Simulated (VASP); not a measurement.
# NiTe2 (Melonite) with r2SCAN + rVV10: from relaxation to properties, part 4 of 6

Aim: relax NiTe2 (Melonite) with r2SCAN + rVV10, compute its properties on that cell and hold them against experiment. The start is a cell from a database of measured crystal structures.

VASP 6.6.1, plane waves and PAW; the level of theory is named at each step.

So far. Step 3 (Single point with fields (r2SCAN + rVV10)): In this run the pressure is -0.05 GPa, small enough to go on. Step 4 (Band structure (r2SCAN + rVV10)): There is no gap at this level. The relaxed cell has a = 3.858, c = 5.256 Å (conventional setting).

The database entry behind the starting cell differs from later determinations by our own check (c about 0.7 % long), so it need not match the best structure at ambient conditions.

### Step 5. Density of states (r2SCAN + rVV10)

Level of this step: r2SCAN with rVV10, spin-polarised from a ferromagnetic start; plane waves and PAW (Ni, Te) (VASP).

Here the states are counted by energy and projected on the atoms. The mesh is finer than in the run before.

Input file INCAR:

```
SYSTEM = NiTe2
PREC = Accurate
ENCUT = 400
EDIFF = 1E-06
NELM = 100
ISMEAR = -5
SIGMA = 0.05
LREAL = .FALSE.
ALGO = Normal
METAGGA = R2SCAN
LUSE_VDW = .TRUE.
IVDW_NL = 2
BPARAM = 11.95
CPARAM = 0.0093
LASPH = .TRUE.
NBANDS = 25
ISPIN = 2
MAGMOM = 0.227 0.005 0.005
LMAXMIX = 4
LORBIT = 11
LWAVE = .FALSE.
LCHARG = .FALSE.
KPAR = 2
NEDOS = 2001
```

Input file POSCAR:

```
NiTe2
1.0
    3.8581122831      0.0000000000      0.0000000000
   -1.9290561415      3.3412232478      0.0000000000
    0.0000000000      0.0000000000      5.2562378398
Ni Te
1 2
Direct
    0.0000000000      0.0000000000      0.0000000000
    0.3333333333      0.6666666667      0.2478303056
    0.6666666667      0.3333333333      0.7521696944
```

Input file KPOINTS:

```
Automatic mesh
0
Gamma
12 12 8
0 0 0
```

PAW data sets: Ni and Te (PBE family, release 64).

The run is started by

```console
$ mpirun -np 2 vasp_std
```

The log of the run:

```text
[... set-up lines as in an earlier step ...]
 entering main loop
       N       E                     dE             d eps       ncg     rms          rms(c)
Total rVV10 correction in eV:      0.5391406    29.8114347
Total rVV10 correction in eV:      0.5391406    29.8114347
DAV:   1     0.532621829237E+02    0.53262E+02   -0.72408E+03 13204   0.659E+02
DAV:   2    -0.593765124214E+02   -0.11264E+03   -0.10474E+03 14613   0.171E+02
DAV:   3    -0.669337845838E+02   -0.75573E+01   -0.74551E+01 16490   0.497E+01
DAV:   4    -0.670804099176E+02   -0.14663E+00   -0.14644E+00 15511   0.696E+00
DAV:   5    -0.670851387791E+02   -0.47289E-02   -0.47235E-02 17325   0.132E+00    0.141E+01
Total rVV10 correction in eV:      0.5214486    29.8114365
Total rVV10 correction in eV:      0.5214486    29.8114365
DAV:   6    -0.682196015485E+02   -0.11345E+01   -0.33112E+01 15759   0.850E+01    0.224E+01
Total rVV10 correction in eV:      0.5288632    29.8114371
Total rVV10 correction in eV:      0.5288632    29.8114371
DAV:   7    -0.630911626275E+02    0.51284E+01   -0.55705E+00 16661   0.475E+01    0.636E+00
Total rVV10 correction in eV:      0.5305256    29.8114368
Total rVV10 correction in eV:      0.5305256    29.8114368
DAV:   8    -0.630474916712E+02    0.43671E-01   -0.22160E+00 17113   0.219E+01    0.490E+00
Total rVV10 correction in eV:      0.5301017    29.8114366
Total rVV10 correction in eV:      0.5301017    29.8114366
DAV:   9    -0.629293211589E+02    0.11817E+00   -0.45020E-01 16867   0.846E+00    0.123E+00
Total rVV10 correction in eV:      0.5310671    29.8114367
Total rVV10 correction in eV:      0.5310671    29.8114367
DAV:  10    -0.629320516870E+02   -0.27305E-02   -0.40560E-02 20554   0.203E+00    0.615E-01
Total rVV10 correction in eV:      0.5323677    29.8114367
Total rVV10 correction in eV:      0.5323677    29.8114367
DAV:  11    -0.629331210837E+02   -0.10694E-02   -0.41468E-03 15879   0.354E-01    0.275E-01
Total rVV10 correction in eV:      0.5326302    29.8114367
Total rVV10 correction in eV:      0.5326302    29.8114367
DAV:  12    -0.629329786003E+02    0.14248E-03   -0.82041E-05 18868   0.917E-02    0.183E-01
Total rVV10 correction in eV:      0.5326868    29.8114367
Total rVV10 correction in eV:      0.5326868    29.8114367
DAV:  13    -0.629327579861E+02    0.22061E-03   -0.83840E-05 16174   0.138E-01    0.108E-01
Total rVV10 correction in eV:      0.5328884    29.8114367
Total rVV10 correction in eV:      0.5328884    29.8114367
DAV:  14    -0.629325343660E+02    0.22362E-03   -0.21797E-04 16372   0.214E-01    0.104E-02
Total rVV10 correction in eV:      0.5328963    29.8114367
Total rVV10 correction in eV:      0.5328963    29.8114367
DAV:  15    -0.629325296363E+02    0.47298E-05   -0.29664E-05 15369   0.286E-02    0.827E-03
Total rVV10 correction in eV:      0.5328930    29.8114367
Total rVV10 correction in eV:      0.5328930    29.8114367
DAV:  16    -0.629325336056E+02   -0.39694E-05   -0.67255E-07  7753   0.764E-03    0.547E-03
Total rVV10 correction in eV:      0.5329184    29.8114367
Total rVV10 correction in eV:      0.5329184    29.8114367
DAV:  17    -0.629325348254E+02   -0.12197E-05   -0.35256E-06  7461   0.204E-02    0.326E-03
Total rVV10 correction in eV:      0.5329190    29.8114367
Total rVV10 correction in eV:      0.5329190    29.8114367
DAV:  18    -0.629325365698E+02   -0.17444E-05   -0.59596E-07  7173   0.619E-03    0.276E-03
Total rVV10 correction in eV:      0.5329175    29.8114367
Total rVV10 correction in eV:      0.5329175    29.8114367
DAV:  19    -0.629325363538E+02    0.21598E-06   -0.21773E-07  7057   0.314E-03
Total rVV10 correction in eV:      0.5329112    29.8114367
Total rVV10 correction in eV:      0.5329112    29.8114367
Total rVV10 correction in eV:      0.5329142    29.8114367
Total rVV10 correction in eV:      0.5329142    29.8114367
   1 F= -.62932536E+02 E0= -.62932536E+02  d E =0.000000E+00  mag=     0.0002
 -----------------------------------------------------------------------------
|                                                                             |
|           W    W    AA    RRRRR   N    N  II  N    N   GGGG   !!!           |
|           W    W   A  A   R    R  NN   N  II  NN   N  G    G  !!!           |
|           W    W  A    A  R    R  N N  N  II  N N  N  G       !!!           |
|           W WW W  AAAAAA  RRRRR   N  N N  II  N  N N  G  GGG   !            |
|           WW  WW  A    A  R   R   N   NN  II  N   NN  G    G                |
|           W    W  A    A  R    R  N    N  II  N    N   GGGG   !!!           |
|                                                                             |
|     Tetrahedron method does not include variations of the Fermi             |
|     occupations, so forces and stress will be inaccurate. We suggest        |
|     using a different smearing scheme ISMEAR = 1 or 2 for metals in         |
|     relaxations.                                                            |
|                                                                             |
 -----------------------------------------------------------------------------
```

It took 7.4 min on 2 MPI ranks of Intel Xeon Platinum 8488C (Sapphire Rapids), shared host; peak memory 0.92 GiB; 15 min of CPU time.

OUTCAR, selected parts (step 5):

```text
   k-points           NKPTS =    131   k-points in BZ     NKDIM =    131   number of bands    NBANDS=     25

   NELECT =      22.0000    total number of electrons

 E-fermi :   8.1662

 spin component 1
 k-point     1 :       0.0000    0.0000    0.0000
  band No.  band energies     occupation
    ...
      5       4.2427      1.00000
      6       5.7106      1.00000
      7       5.7107      1.00000
      8       6.1897      1.00000
      9       8.3184      0.84102
     10       8.3184      0.43235
     11       9.0258      0.00000
     12       9.0258      0.00000
     13      10.5668      0.00000
     14      12.1016      0.00000
    ...

 k-point     2 :       0.0833   -0.0000    0.0000
  band No.  band energies     occupation
    ...
      6       5.6673      1.00000
      7       5.6783      1.00000
      8       6.1556      1.00000
      9       7.5722      1.01020
     10       7.8900      1.02768
     11       8.9166     -0.00484
     12       9.3772      0.00000
     13      10.4685      0.00000
     14      12.6457      0.00000
     15      14.1770      0.00000
    ...

  Total       -0.0632338     -0.0632338     -0.0884208     -0.0000000      0.0000000      0.0000000
  in kB       -1.4952187     -1.4952187     -2.0907855     -0.0000000      0.0000000      0.0000000
  external PRESSURE =      -1.6937410 kB  Pullay stress =       0.0000000 kB

 POSITION                                       TOTAL-FORCE (eV/Angst)
 -----------------------------------------------------------------------------------
      0.00000      0.00000      0.00000         0.000000      0.000000     -0.000000
     -0.00000      2.22748      1.30266         0.000000      0.000000     -0.058430
      1.92906      1.11374      3.95358        -0.000000      0.000000      0.058430
 -----------------------------------------------------------------------------------
    total drift:                               -0.000000     -0.000000     -0.000000

  FREE ENERGIE OF THE ION-ELECTRON SYSTEM (eV)
  ---------------------------------------------------
  free  energy   TOTEN  =       -62.9325363538 eV

  energy  without entropy=      -62.9325363538  energy(sigma->0) =      -62.93253635

 magnetization (x)
# of ion       s       p       d       tot
------------------------------------------
    1        0.000  -0.000   0.000   0.000
    2        0.000  -0.000   0.000  -0.000
    3        0.000  -0.000   0.000  -0.000
--------------------------------------------------
tot          0.000  -0.000   0.000   0.000

[... 6 parts as in an earlier step ...]

[... 15 further parts left out ...]
```

The moments of the start collapse, so the state is non-magnetic; other starts or orders were not tried. With tetrahedra the forces and stress of a metal are not exact derivatives of the energy.

This step gave:

- SCF cycles: 19
- irreducible k-points: 131
- free energy (TOTEN): -62.9325 eV
- Fermi energy: 8.166 eV
- pressure: -0.1694 GPa
- DOS at the Fermi level: 1.438 states/eV/cell

The spin moment in the PAW sphere vanishes on all atoms.

The density of states has structure finer than the step of the table below, so its rows give means over 0.5 eV, whole bins alone (the curve runs from -12.0 to 6.27 eV). Peaks (eV: height): total -11.46: 3.07, -3.84: 5.40, -2.82: 5.36, -2.31: 15.3; Ni d -2.31: 13.3; Te p -5.75: 0.819, -3.84: 1.33, -2.89: 0.842, 1.50: 1.04; Ni p -3.84: 0.117, -2.08: 0.123, -1.50: 0.134, 5.68: 0.110; Te s -11.46: 2.07.

States under -12.0 eV and over 6.3 eV are left out; both spin channels agree and are summed. Density of states against energy, zero at the Fermi level; means over each step; values in states/eV/cell:

```csv
energy (eV),total,Ni d,Te p,Ni p,Te s,Ni s
-11.5,2.33,0.0660,0.0171,0.0346,1.57,0.0192
-11.0,1.000,0.0256,0.00577,0.0186,0.701,0.00413
-10.5,0.00485,7.1e-5,1.3e-5,1.2e-4,0.00347,4.2e-6
-10.0,0,0,0,0,0,0
-9.5,0,0,0,0,0,0
-9.0,0,0,0,0,0,0
-8.5,0,0,0,0,0,0
-8.0,0,0,0,0,0,0
-7.5,0,0,0,0,0,0
-7.0,0.0129,6.2e-4,0.00401,6.1e-5,1.3e-4,0.00166
-6.5,0.615,0.0319,0.192,0.00717,0.0108,0.0714
-6.0,1.92,0.116,0.608,0.0364,0.0466,0.187
-5.5,1.99,0.188,0.647,0.0564,0.0597,0.0901
-5.0,1.38,0.185,0.434,0.0406,0.0512,0.0614
-4.5,1.81,0.329,0.552,0.0594,0.0530,0.0672
-4.0,3.16,1.17,0.833,0.0834,0.0414,0.0495
-3.5,3.73,1.63,0.887,0.0850,0.0361,0.0442
-3.0,4.02,2.32,0.697,0.0814,0.0291,0.0244
-2.5,5.88,4.46,0.464,0.0750,0.0181,0.0432
-2.0,5.18,3.82,0.478,0.0933,0.0348,0.0422
-1.5,2.77,1.33,0.619,0.120,0.0491,0.0163
-1.0,1.56,0.471,0.500,0.0873,0.0339,0.00900
-0.5,1.15,0.294,0.409,0.0617,0.0285,0.00444
0.0,1.44,0.511,0.415,0.0353,0.0446,0.0102
0.5,1.97,0.634,0.643,0.0337,0.0520,0.0125
1.0,1.82,0.521,0.684,0.0233,0.0350,0.0103
1.5,2.31,0.582,1.00,0.0235,0.0263,0.0112
2.0,1.05,0.218,0.520,0.00659,0.00727,0.00187
2.5,0.00743,2.1e-4,0.00473,5.1e-5,5.1e-5,0
3.0,0,0,0,0,0,0
3.5,0.226,0.0242,0.0156,0.00153,0.00232,0.0372
4.0,0.934,0.0663,0.0788,0.0174,0.0131,0.168
4.5,1.13,0.0497,0.108,0.0442,0.0255,0.182
5.0,1.45,0.0567,0.135,0.0687,0.0405,0.173
5.5,1.59,0.0698,0.132,0.0673,0.0395,0.112
6.0,1.66,0.0659,0.135,0.0896,0.0451,0.0878
```

Force by atom:

```csv
atom,x (eV/Å),y (eV/Å),z (eV/Å),size
Ni1,0.0000,0.0000,0.0000,0.0000
Te2,0.0000,0.0000,-0.0584,0.0584
Te3,0.0000,0.0000,0.0584,0.0584
```

The finer mesh and the other smearing move the Fermi level by +0.07 eV from the 8×8×5 run, one measure of the sampling error in the zero of the bands above. Of the states within 0.3 eV of the Fermi level, the largest shares in the PAW spheres are Ni d 35 % and Te p 29 %. The rest lies in smaller channels or between the spheres.

(Part 4 of 6 ends here.)

[Lines on the potential files, build, host, timing and source positions are cut from VASP's logs without a mark.]

[Logs are printed without paths, hosts, clocks, repeated set-up lines and the standing remarks that a program may print on its own settings, such as how far it seeks lower states.]

[Hosts, paths, dates, database ids (printed as entryN), source tags and the programs' standing remarks are cut or masked in the printed files.]

[A measured line is paired with the nearest computed mode of its activity, which favours agreement.]

[In band tables of VASP the shares of atoms and orbitals are scaled to a sum of 1 inside the atoms' spheres.]
